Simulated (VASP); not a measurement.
# CaC2 (R-3m) in VASP: vibrations by perturbation theory with PBEsol

Aim: the vibrations by perturbation theory of CaC2 with PBEsol.

Everything below comes from runs of VASP 6.6.1. Logs are shortened: lines on timing, memory, paths and dates and some standing lists are left out, and cuts for length are marked.

## 1. The cell of the first run

It takes space group R-3m (No. 166, trigonal). Conventional cell: a = 3.824 Å, b = 3.824 Å, c = 11.684 Å, α = 90.00°, β = 90.00°, γ = 120.00°. Ca (site symmetry -3m) has 12 C at 2.57 to 3.39 Å within 3.4 Å. C (site symmetry 3m) has 1 C at 1.25 Å within 1.7 Å.

## 2. Vibrations by perturbation theory, PBEsol

Input file INCAR:

```
SYSTEM = CaC2
PREC = Accurate
ENCUT = 520
EDIFF = 1E-8
ISMEAR = 0
SIGMA = 0.01
LREAL = .FALSE.
LASPH = .TRUE.
NELM = 60
ALGO = Normal
ISIF = 2
LWAVE = .FALSE.
LCHARG = .TRUE.
GGA = PS
IBRION = 8
NSW = 1
LEPSILON = .TRUE.
```

Input file KPOINTS:

```
Automatic mesh
0
G
  6 6 6
  0 0 0
```

Input file POSCAR:

```
CaC2
1.0
    1.9121173386      1.1039614602      3.8947761208
   -1.9121173386      1.1039614602      3.8947761208
    0.0000000000     -2.2079229204      3.8947761208
Ca C
1 2
Direct
    0.0000000000      0.0000000000      0.0000000000
    0.5536127910      0.5536127910      0.5536127910
    0.4463872090      0.4463872090      0.4463872090
```

Potentials or basis: VASP PAW PBE potentials, release 64 (Ca_sv, C).

Run with:

```sh
cat potpaw_PBE.64/Ca_sv/POTCAR potpaw_PBE.64/C/POTCAR > POTCAR
mpirun -np 1 vasp_std > vasp.out
```

OUTCAR:

```text
SYSTEM = CaC2
   PREC = Accurate
   ENCUT = 520
   EDIFF = 1E-8
   ISMEAR = 0
   LREAL = .FALSE.
   LASPH = .TRUE.
   NELM = 60
   ISIF = 2
   GGA = PS
   IBRION = 8
   NSW = 1
   LEPSILON = .TRUE.

 ion  position               nearest neighbor table
   1  0.000  0.000  0.000-   2 2.57   2 2.57   3 2.57   3 2.57   2 2.57   3 2.57
   2  0.554  0.554  0.554-   3 1.25   1 2.57   1 2.57   1 2.57
   3  0.446  0.446  0.446-   2 1.25   1 2.57   1 2.57   1 2.57

  LATTYP: Found a trigonal (rhomboedric) cell.
 ALAT       =     4.4770754576
 COS(alpha) =     0.6351870498

  Lattice vectors:

 A1 = (   1.9121173386,   1.1039614602,   3.8947761208)
 A2 = (  -1.9121173386,   1.1039614602,   3.8947761208)
 A3 = (   0.0000000000,  -2.2079229204,   3.8947761208)

Analysis of symmetry for initial positions (statically):
=====================================================================
 Subroutine PRICEL returns:
 Original cell was already a primitive cell.

 Routine SETGRP: Setting up the symmetry group for a
 trigonal (rhombohedral) supercell.

 Subroutine GETGRP returns: Found 12 space group operations
 (whereof 12 operations were pure point group operations)
 out of a pool of 12 trial point group operations.

The static configuration has the point symmetry D_3d.

Analysis of symmetry for dynamics (positions and initial velocities):
=====================================================================
 Subroutine PRICEL returns:
 Original cell was already a primitive cell.

 Routine SETGRP: Setting up the symmetry group for a
 trigonal (rhombohedral) supercell.

 Subroutine GETGRP returns: Found 12 space group operations
 (whereof 12 operations were pure point group operations)
 out of a pool of 12 trial point group operations.

The dynamic configuration has the point symmetry D_3d.

 Subroutine INISYM returns: Found 12 space group operations
 (whereof 12 operations are pure point group operations),
 and found     1 'primitive' translations

----------------------------------------------------------------------------------------

                                     Primitive cell

  volume of cell :      49.3290

  direct lattice vectors                    reciprocal lattice vectors
     1.912117339  1.103961460  3.894776121     0.261490229  0.150971454  0.085584722
    -1.912117339  1.103961460  3.894776121    -0.261490229  0.150971454  0.085584722
     0.000000000 -2.207922920  3.894776121     0.000000000 -0.301942908  0.085584722

  length of vectors
     4.477075458  4.477075458  4.477075458     0.313837959  0.313837959  0.313837959

  position of ions in fractional coordinates (direct lattice)
     0.000000000  0.000000000  0.000000000
     0.553612791  0.553612791  0.553612791
     0.446387209  0.446387209  0.446387209

  ion indices of the primitive-cell ions
   primitive index   ion index
                 1           1
                 2           2
                 3           3

----------------------------------------------------------------------------------------

 KPOINTS: Automatic mesh

Automatic generation of k-mesh.
 Grid dimensions read from file:
[... 560 lines left out ...]
     0.00000  0.00000 -0.00080           (  0.00000  0.00000  0.00003)

 PIEZOELECTRIC TENSOR FIELD DIRECTION 3  (C/m^2)
 -----------------------------------------------------------------------------
     0.00005  0.00000 -0.00000
     0.00000  0.00005  0.00000
     0.00000  0.00000 -0.00026

--------------------------------------- Ionic step        4  -------------------------------------------

------------------------ aborting loop because EDIFF is reached ----------------------------------------

[... ionic steps 5 to 5 ...]

--------------------------------------- Ionic step        6  -------------------------------------------

------------------------ aborting loop because EDIFF is reached ----------------------------------------

--------------------------------------- Ionic step        7  -------------------------------------------

------------------------ aborting loop because EDIFF is reached ----------------------------------------

[... ionic steps 8 to 8 ...]

--------------------------------------- Ionic step        9  -------------------------------------------

 Free energy of the ion-electron system (eV)
  ---------------------------------------------------
  ---------------------------------------------------
  free energy    TOTEN  =        -0.14047544 eV

  energy without entropy =       -0.14047544

------------------------ aborting loop because EDIFF is reached ----------------------------------------

 INTERNAL STRAIN TENSOR  FOR ION    2  DIRECTION 3   (eV/Angst):
 -----------------------------------------------------------------------------
     5.20051  0.00000  0.00000
    -0.00000  5.20051  0.00000
     0.00000  0.00000-96.77445

 MACROSCOPIC STATIC DIELECTRIC TENSOR (including local field effects in DFT)
 ------------------------------------------------------
           3.500518     0.000000     0.000000
           0.000000     3.500518     0.000000
           0.000000    -0.000000     4.747289
 ------------------------------------------------------

 PIEZOELECTRIC TENSOR (including local field effects)  for field in x, y, z        (e  Angst)
          XX          YY          ZZ          XY          YZ          ZX
  --------------------------------------------------------------------------------
  x     0.00000     0.00000     0.00000     0.00000     0.00000     0.00000
  y     0.00000     0.00000     0.00000     0.00000     0.00000     0.00000
  z     0.00000     0.00000     0.00000     0.00000     0.00000     0.00000

 PIEZOELECTRIC TENSOR (including local field effects)  for field in x, y, z        (C/m^2)
          XX          YY          ZZ          XY          YZ          ZX
  --------------------------------------------------------------------------------
  x     0.00000     0.00000     0.00000     0.00000     0.00000     0.00000
  y     0.00000     0.00000     0.00000     0.00000     0.00000     0.00000
  z     0.00000     0.00000     0.00000     0.00000     0.00000     0.00000

 BORN EFFECTIVE CHARGES (including local field effects) (in |e|, cummulative output)
 ---------------------------------------------------------------------------------
 ion    1
    1     2.31927     0.00000     0.00000
    2     0.00000     2.31927     0.00000
    3     0.00000    -0.00000     2.46053
 ion    2
    1    -1.15964     0.00000     0.00000
    2     0.00000    -1.15964     0.00000
    3     0.00000     0.00000    -1.23026
 ion    3
    1    -1.15964     0.00000     0.00000
    2     0.00000    -1.15964     0.00000
    3     0.00000     0.00000    -1.23026

 INTERNAL STRAIN TENSOR FOR ION    3 for displacements in x,y,z  (eV/Angst):
          X           Y           Z          XY          YZ          ZX
  --------------------------------------------------------------------------------
  x     0.00000    -0.00000    -0.00000     0.87189     0.00000    -5.09303
  y     0.87189    -0.87189    -0.00000     0.00000    -5.39288     0.00000
  z    -5.20051    -5.20051    96.77445     0.00000     0.00000     0.00000

 SECOND DERIVATIVES (NOT SYMMETRIZED)
 ------------------------------------
               1X          1Y          1Z          2X          2Y          2Z          3X          3Y          3Z
  1X    -4.153440    0.000000    0.000000    2.076720    0.000000    0.000000    2.076720    0.000000    0.000000
  1Y     0.000000   -4.153440    0.000000    0.000000    2.076720   -0.000000    0.000000    2.076720   -0.000000
  1Z     0.000000   -0.000000   -2.946611   -0.000000   -0.000000    1.473306    0.000000   -0.000000    1.473306
  2X     2.081290    0.000000    0.000000   -2.305739    0.000000    0.000000    0.224449    0.000000    0.000000
  2Y     0.000000    2.081290   -0.000000    0.000000   -2.305739    0.000000    0.000000    0.224449    0.000000
  2Z     0.000000    0.000000    1.483349    0.000000    0.000000  -81.814141    0.000000    0.000000   80.330792
  3X     2.081290    0.000000    0.000000    0.224449    0.000000    0.000000   -2.305739    0.000000    0.000000
  3Y     0.000000    2.081290   -0.000000    0.000000    0.224449    0.000000    0.000000   -2.305739    0.000000
  3Z     0.000000    0.000000    1.483349    0.000000    0.000000   80.330792    0.000000    0.000000  -81.814141

 Eigenvectors and eigenvalues of the dynamical matrix
 ----------------------------------------------------

   1 f  =   57.439789 THz   360.904837 2PiTHz 1915.985116 cm-1   237.551772 meV
             X         Y         Z           dx          dy          dz
      0.000000  0.000000  0.000000     0.000000    0.000000   -0.000000
      0.000000  0.000000  6.468594    -0.000000    0.000000   -0.707107
      0.000000  0.000000  5.215735    -0.000000   -0.000000    0.707107
[... 43 lines left out ...]
   9 f/i=    0.011400 THz     0.071630 2PiTHz    0.380272 cm-1     0.047148 meV
             X         Y         Z           dx          dy          dz
      0.000000  0.000000  0.000000    -0.000000    0.000000   -0.791727
      0.000000  0.000000  6.468594    -0.000000    0.000000   -0.431954
      0.000000  0.000000  5.215735    -0.000000    0.000000   -0.431954

--------------------------------------------------------------------------------------------------------

 MACROSCOPIC STATIC DIELECTRIC TENSOR IONIC CONTRIBUTION
 ------------------------------------------------------
           4.747243     0.000000    -0.000000
           0.000000     4.747243     0.000000
          -0.000000     0.000000     7.519855
 ------------------------------------------------------

 ELASTIC MODULI CONTR FROM IONIC RELAXATION (kBar)
 Direction    XX          YY          ZZ          XY          YZ          ZX
 --------------------------------------------------------------------------------
 XX         -30.3520      8.6821    201.6238      0.0000    120.7177     -0.0000
 YY           8.6821    -30.3520    201.6238     -0.0000   -120.7177      0.0000
 ZZ         201.6238    201.6238  -3751.9446     -0.0000      0.0000      0.0000
 XY           0.0000     -0.0000     -0.0000    -19.5170     -0.0000    114.0056
 YZ         120.7177   -120.7177      0.0000     -0.0000   -746.6687      0.0000
 ZX          -0.0000      0.0000      0.0000    114.0056      0.0000   -665.9445
 --------------------------------------------------------------------------------

 PIEZOELECTRIC TENSOR IONIC CONTR  for field in x, y, z        (C/m^2)
          XX          YY          ZZ          XY          YZ          ZX
  --------------------------------------------------------------------------------
  x    -0.00000     0.00000    -0.00000     0.00000     0.00000    -0.00000
  y     0.00000    -0.00000    -0.00000    -0.00000    -0.00000     0.00000
  z    -0.00000     0.00000    -0.00000     0.00000     0.00000    -0.00000
```

It took 9.1 min on 1 thread of Intel Xeon 6975P-C (Granite Rapids), shared host; peak memory 0.38 GiB.

What came out:

- Electronic dielectric tensor (diagonal): 3.50, 3.50, 4.75
- Born charges (mean of the diagonal): Ca +2.37; C -1.18 e
- Highest phonon frequency at Γ, LO-TO splitting left out: 1916 cm⁻¹

Phonon frequencies in cm⁻¹ (negative: imaginary):
```csv
q point,frequencies
"(0.000, 0.000, 0.000)",0 0 0 231 239 239 274 274 1916
```

Electronic dielectric tensor:
```
3.50 0.00 0.00
0.00 3.50 0.00
0.00 0.00 4.75
```

Born effective charge tensors (e):
atom 1, Ca
```
2.32 0.00 0.00
0.00 2.32 0.00
0.00 0.00 2.46
```
atom 2, C
```
-1.16  0.00  0.00
 0.00 -1.16  0.00
 0.00  0.00 -1.23
```
atom 3, C
```
-1.16  0.00  0.00
 0.00 -1.16  0.00
 0.00  0.00 -1.23
```
